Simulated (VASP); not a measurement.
# SrIr2 (P6/mmm) in VASP: notebook

Runs on SrIr2. Level: PBE. Tasks: single point, relaxation of cell and atoms.

All numbers are computed with VASP 6.6.1; they aren't measurements. Logs are shortened: lines on timing, memory, paths and dates and some standing lists are left out, and cuts for length are marked.

### Step 1. The cell of the first run

It takes space group P6/mmm (No. 191, hexagonal). The conventional cell has a = 4.231 Å, b = 4.231 Å, c = 4.685 Å, α = 90.00°, β = 90.00°, γ = 120.00°. Within 4.4 Å of Sr (site symmetry 6/mmm) lie 12 Ir at 3.38 Å and 6 Sr at 4.23 Å. Ir (site symmetry -6m2) has 3 Ir at 2.44 Å within 3.2 Å.

The cell was generated, and may not be a known phase.

### Step 2. Single point, PBE

Contents of INCAR:

```
PREC = Accurate ; ENCUT = 520
EDIFF = 1E-6 ; ISMEAR = 0
SIGMA = 0.1 ; LREAL = F
LASPH = T ; NELM = 100
ALGO = Normal ; ISIF = 2
LWAVE = F ; LCHARG = T
GGA = PE ; LELF = T
LVHAR = T ; NBANDS = 21
```

Contents of KPOINTS:

```
Automatic mesh
0
Gamma
  12 12 10
```

Contents of POSCAR:

```
SrIr2
1.0
    4.2309236810      0.0000000000      0.0000000000
   -2.1154618405      3.6640873892      0.0000000000
    0.0000000000      0.0000000000      4.6845218440
Sr Ir
1 2
Direct
    0.0000000000      0.0000000000      0.0000000000
    0.6666666667      0.3333333333      0.5000000000
    0.3333333333      0.6666666667      0.5000000000
```

Potentials or basis: VASP PAW PBE potentials, release 64 (Sr_sv, Ir).

Launch:

```bash
$ cat potpaw_PBE.64/Sr_sv/POTCAR potpaw_PBE.64/Ir/POTCAR > POTCAR
$ mpirun -np 1 vasp_std > vasp.out
```

OUTCAR:

```text
PREC = Accurate
   ENCUT = 520
   EDIFF = 1E-6
   ISMEAR = 0
   LREAL = F
   LASPH = T
   NELM = 100
   ISIF = 2
   GGA = PE

 ion  position               nearest neighbor table
   1  0.000  0.000  0.000-   2 3.38   3 3.38   2 3.38   3 3.38   3 3.38   3 3.38   2 3.38   2 3.38
                             2 3.38   2 3.38   3 3.38   3 3.38
   2  0.667  0.333  0.500-   3 2.44   3 2.44   3 2.44   1 3.38   1 3.38   1 3.38   1 3.38   1 3.38
                             1 3.38
   3  0.333  0.667  0.500-   2 2.44   2 2.44   2 2.44   1 3.38   1 3.38   1 3.38   1 3.38   1 3.38
                             1 3.38

  LATTYP: Found a hexagonal cell.
 ALAT       =     4.2309236810
 C/A-ratio  =     1.1072101974

  Lattice vectors:

 A1 = (   4.2309236810,   0.0000000000,   0.0000000000)
 A2 = (  -2.1154618405,   3.6640873892,   0.0000000000)
 A3 = (   0.0000000000,   0.0000000000,   4.6845218440)

Analysis of symmetry for initial positions (statically):
=====================================================================
 Subroutine PRICEL returns:
 Original cell was already a primitive cell.

 Routine SETGRP: Setting up the symmetry group for a
 hexagonal supercell.

 Subroutine GETGRP returns: Found 24 space group operations
 (whereof 24 operations were pure point group operations)
 out of a pool of 24 trial point group operations.

The static configuration has the point symmetry D_6h.

Analysis of symmetry for dynamics (positions and initial velocities):
=====================================================================
 Subroutine PRICEL returns:
 Original cell was already a primitive cell.

 Routine SETGRP: Setting up the symmetry group for a
 hexagonal supercell.

 Subroutine GETGRP returns: Found 24 space group operations
 (whereof 24 operations were pure point group operations)
 out of a pool of 24 trial point group operations.

The dynamic configuration has the point symmetry D_6h.

 Subroutine INISYM returns: Found 24 space group operations
 (whereof 24 operations are pure point group operations),
 and found     1 'primitive' translations

----------------------------------------------------------------------------------------

                                     Primitive cell

  volume of cell :      72.6217

[... 81 lines left out ...]
   PREC   = accura    normal or accurate (medium, high low for compatibility)
   ISTART =      0    job   : 0-new  1-cont  2-samecut
   ICHARG =      2    charge: 1-file 2-atom 10-const
   ISPIN  =      1    spin polarized calculation?
   LNONCOLLINEAR =      F non collinear calculations
   LSORBIT =      F    spin-orbit coupling
   LASPH  =      T    aspherical Exc in radial PAW
   ENCUT  =  520.0 eV  38.22 Ry    6.18 a.u.   7.87  7.87  8.71*2*pi/ulx,y,z
   NELM   =    100;   NELMIN=  2; NELMDL= -5     # of ELM steps
   EDIFF  = 0.1E-05   stopping-criterion for ELM
   LREAL  =      F    real-space projection
   EDIFFG = 0.1E-04   stopping-criterion for IOM
   NSW    =      0    number of steps for IOM
   IBRION =     -1    ionic relax: 0-MD 1-quasi-New 2-CG
   NFREE  =      0    steps in history (QN), initial steepest desc. (CG)
   ISIF   =      2    stress and relaxation
   ISYM   =      2    0-nonsym 1-usesym 2-fastsym
   POTIM  = 0.5000    time-step for ionic-motion
   TEBEG  =    0.0;   TEEND  =   0.0 temperature during run
   PSTRESS=    0.0 pullay stress
   NELECT =      28.0000    total number of electrons
   NUPDOWN=      -1.0000    fix difference up-down
   EMIN   =  10.00;   EMAX   =-10.00  energy-range for DOS
   EFERMI =   0.00;   METHOD = LEGACY
   ISMEAR =     0;   SIGMA  =   0.10  broadening in eV -4-tet -1-fermi 0-gaus
   EFERMI_NEDOS =   21; number of points for ismear=-14 and -15
   IALGO  =     38    algorithm
   IMIX   =      4    mixing-type and parameters
     AMIX     =   0.40;   BMIX     =  1.00
     AMIX_MAG =   1.60;   BMIX_MAG =  1.00
  volume/ion in A,a.u.               =      24.21       163.36
  Fermi-wavevector in a.u.,A,eV,Ry     =   1.191531  2.251667 19.316825  1.419747
  Thomas-Fermi vector in A             =   2.327591
   LORBIT       =      0    0 simple, 1 ext, 2 COOP (PROOUT), +10 PAW based schemes
   GGA     = PE    functional components
   LHFCALC =     F    Hartree Fock is set to
   AEXX    =    0.0000 exact exchange contribution
   IVDW    =     0    specifies the selected vdW correction
   LEPSILON=     F    determine dielectric tensor
   LRPA    =     F    only Hartree local field effects (RPA)
 non-spin polarized calculation
 Gauss-broadening in eV      SIGMA  =   0.10
  energy-cutoff  :      520.00
  volume of cell :       72.62
 maximum number of plane-waves:      1972
 NGX is ok and might be reduce to    32
   NGX = 15   NGY = 15   NGZ = 17

 number of electron      27.9999998 magnetization

 Free energy of the ion-electron system (eV)
  ---------------------------------------------------
  ext. energy  EPLUGINS =         0.00000000
  ---------------------------------------------------
  free energy    TOTEN  =       -19.78568997 eV

  energy without entropy =      -19.76569319  energy(sigma->0) =      -19.77569158

 E-fermi :   4.2505     XC(G=0): -10.4654

 val. band max:        4.2299695578   @ k =   0.3333   0.2500   0.3000
 cond. band min:       4.2544017491   @ k =   0.2500   0.2500   0.1000
 fundamental gap:      0.0244321912
 Fermi energy:         4.2505410683

 k-point     1 :       0.0000    0.0000    0.0000
  band No.  band energies     occupation
      1     -30.3440      2.00000
      2     -12.3491      2.00000
      3     -12.3491      2.00000
      4     -12.3284      2.00000
      5      -2.7157      2.00000
      6       0.3787      2.00000
[... 565 lines left out ...]
     20      10.4970      0.00000
     21      10.4986      0.00000

 [... further k-points ...]
[... 5 lines left out ...]
  --------------------------------------------------------------------------------------
  -------------------------------------------------------------------------------------
  Total       -0.0461815     -0.0461815      0.0137083      0.0000000     -0.0000000     -0.0000000
  in kB       -1.0188549     -1.0188549      0.3024330      0.0000000     -0.0000000     -0.0000000
  external PRESSURE =      -0.5784256 kB  Pullay stress =       0.0000000 kB

 VOLUME and BASIS-vectors are now :
 -----------------------------------------------------------------------------
  energy-cutoff  :      520.00
  volume of cell :       72.62
      direct lattice vectors                 reciprocal lattice vectors
     4.230923681  0.000000000  0.000000000     0.236355008  0.136459627  0.000000000
    -2.115461841  3.664087389  0.000000000     0.000000000  0.272919255  0.000000000
     0.000000000  0.000000000  4.684521844     0.000000000  0.000000000  0.213468959

 POSITION                                       TOTAL-FORCE (eV/Angst)
 -----------------------------------------------------------------------------------
      0.00000      0.00000      0.00000        -0.000000      0.000000      0.000000
      2.11546      1.22136      2.34226         0.000000      0.000000      0.000000
     -0.00000      2.44272      2.34226        -0.000000      0.000000      0.000000
 -----------------------------------------------------------------------------------
    total drift:                                0.000000     -0.000000      0.000000

  FREE ENERGIE OF THE ION-ELECTRON SYSTEM (eV)
  ---------------------------------------------------
  free  energy   TOTEN  =       -19.7856899663 eV

  energy  without entropy=      -19.7656931858  energy(sigma->0) =      -19.77569158
```

OSZICAR:

```text
N       E                     dE             d eps       ncg     rms          rms(c)
DAV:   1     0.225296472919E+03    0.22530E+03   -0.12790E+04  4788   0.127E+03
DAV:   2    -0.578197048804E+01   -0.23108E+03   -0.21562E+03  4814   0.338E+02
DAV:   3    -0.202804385502E+02   -0.14498E+02   -0.13824E+02  6137   0.820E+01
DAV:   4    -0.210177224709E+02   -0.73728E+00   -0.73460E+00  7892   0.170E+01
DAV:   5    -0.210307630556E+02   -0.13041E-01   -0.13032E-01  6375   0.176E+00    0.275E+01
DAV:   6    -0.199422999023E+02    0.10885E+01   -0.57060E+00  6549   0.188E+01    0.812E+00
DAV:   7    -0.198213579314E+02    0.12094E+00   -0.45626E-01  6020   0.506E+00    0.500E+00
DAV:   8    -0.197860155728E+02    0.35342E-01   -0.57038E-02  6235   0.202E+00    0.121E+00
DAV:   9    -0.197853581335E+02    0.65744E-03   -0.61883E-03  7367   0.619E-01    0.276E-01
DAV:  10    -0.197856578717E+02   -0.29974E-03   -0.32172E-04  5944   0.121E-01    0.645E-02
DAV:  11    -0.197856873613E+02   -0.29490E-04   -0.39846E-05  6909   0.450E-02    0.180E-02
DAV:  12    -0.197856896067E+02   -0.22454E-05   -0.36589E-06  5210   0.125E-02    0.659E-03
DAV:  13    -0.197856899663E+02   -0.35963E-06   -0.51267E-07  3567   0.493E-03
   1 F= -.19785690E+02 E0= -.19775692E+02  d E =-.199968E-01
```

stdout:

```text
POSCAR found type information on POSCAR SrIr
 POSCAR found :  2 types and       3 ions
 scaLAPACK will be used
 LDA part: xc-table for (Slater+PW92), standard interpolation
 POSCAR, INCAR and KPOINTS ok, starting setup
 FFT: planning ... GRIDC
 FFT: planning ... GRID_SOFT
 FFT: planning ... GRID
 WAVECAR not read
 entering main loop
```

It took 64 s on 1 thread of Intel Xeon 6975P-C (Granite Rapids), shared host; peak memory 0.3 GiB.

What came out:

| Item | Value |
| --- | --- |
| Free energy | -19.7857 eV |
| Pressure | -0.1 GPa |
| Band gap on the k mesh | zero (bands 14 and 15 overlap by 1.02 eV) |

Stress tensor (GPa, compression positive):
```
-0.10  0.00  0.00
 0.00 -0.10  0.00
 0.00  0.00  0.03
```

Caveat: spin-orbit coupling is left out, which moves the levels of the heavy elements.

### Step 3. Relaxation of cell and atoms, PBE

Contents of INCAR:

```
SYSTEM = SrIr2
PREC = Accurate
ENCUT = 600
EDIFF = 1E-7
ISMEAR = 0
SIGMA = 0.1
LREAL = .False.
LASPH = .True.
NELM = 100
ALGO = Normal
ISIF = 3
LWAVE = .False.
LCHARG = .False.
GGA = PE
IBRION = 2
NSW = 100
EDIFFG = -0.01
```

Contents of KPOINTS:

```
regular mesh
0
Gamma
  12 12 10
  0 0 0
```

Contents of POSCAR:

```
SrIr2
1.0
    4.2361969327      0.0000000000      0.0000000000
   -2.1180984663      3.6686541591      0.0000000000
    0.0000000000      0.0000000000      4.6679324025
Sr Ir
1 2
Direct
    0.0000000000      0.0000000000      0.0000000000
    0.6666666667      0.3333333333      0.5000000000
    0.3333333333      0.6666666667      0.5000000000
```

Potentials or basis: VASP PAW PBE potentials, release 64 (Sr_sv, Ir).

Launch:

```bash
$ cat potpaw_PBE.64/Sr_sv/POTCAR potpaw_PBE.64/Ir/POTCAR > POTCAR
$ mpirun -np 1 vasp_std > vasp.out
```

Wall time 3.9 min (1 thread of Intel Xeon 6975P-C (Granite Rapids), shared host); peak memory 0.36 GiB.

Results (log left out):

```yaml
Free_energy: -19.7857 eV
Relaxed_volume: 24.20 Å³/atom
Relaxed_cell: a = 4.230 Å, b = 4.230 Å, c = 4.686 Å, α = 90.00°, β = 90.00°, γ = 120.00°
Space_group_after_relaxing_to_0.1_Å: P6/mmm (No. 191)
Energy_gained_by_relaxing: 0.2 meV/atom
Ionic_steps: 4
Pressure_after_relaxing: 0.0 GPa
Band_gap_on_the_k_mesh: zero (bands 14 and 15 overlap by 1.02 eV)
```

The path:
```
step  energy change (eV)  largest force (eV/Å)  pressure (GPa)  volume (Å³)
   1              0.0000                0.0000           -0.17        72.54
   2              0.0000                0.0000            0.54        72.28
   3             -0.0004                0.0000            0.19        72.41
   4             -0.0006                0.0000            0.03        72.61
```

Final structure:
```xyz
3
Lattice="4.2296 0.0000 0.0000 -2.1148 3.6629 0.0000 0.0000 0.0000 4.6864" Properties=species:S:1:pos:R:3 pbc="T T T"
Sr    4.2296    0.0000    4.6864
Ir    2.1148    1.2210    2.3432
Ir    0.0000    2.4420    2.3432
```

Levels at points of the mesh, in eV from the Fermi level:
```tsv
k point	band 10	band 11	band 12	band 13	band 14	band 15	band 16	band 17	band 18
(0.00, 0.00, 0.00)	-2.79	-2.62	-2.62	-0.71	-0.67	-0.67	2.46	3.37	3.44
(0.50, 0.00, 0.00)	-2.72	-2.55	-1.71	-1.69	0.28	0.52	2.16	3.28	3.69
(0.00, 0.00, 0.50)	-2.75	-2.75	-2.48	-1.88	-0.38	-0.38	-0.33	4.84	5.02
(0.50, 0.00, 0.50)	-2.18	-1.63	-1.19	-1.09	0.19	0.57	1.67	1.97	2.25
```

Caveat: spin-orbit coupling is left out, which moves the levels of the heavy elements.

[end of part 1 of 2]

The gap in the log of VASP goes by the Fermi energy; the results here count the filled bands.